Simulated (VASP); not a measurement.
Energy against volume of KTaO3 (cubic perovskite). Calculation: revTPSS meta-GGA, VASP's PBE PAW potentials (set 64) (plane waves; VASP 6.6.1).

| V (Å³/atom) | E (eV/atom) |
|---|---|
| 12.142 | -1.68254 |
| 12.529 | -1.70748 |
| 12.917 | -1.71551 |
| 13.304 | -1.70922 |
| 13.692 | -1.69077 |

Problem. Fit a third-order Birch-Murnaghan equation of state.

Solution. 
The volume per atom is 12.93 Å³/atom and the bulk modulus is 1960 kbar. The pressure derivative of the bulk modulus is 4.50 and the lattice constant a is 7.584 bohr.

Measured: bulk modulus 220 GPa (computed value off by -10.9 %), as given by S. Tinte et al., Physical review. B, Condensed matter (1998), arXiv:cond-mat/9809379. The calculation is for a static lattice, while the measured bulk modulus holds thermal and zero-point effects, which usually lower it, so they don't explain why the computed value is the smaller one.

The compound is KTaO3 in the cubic perovskite structure. It was relaxed first.
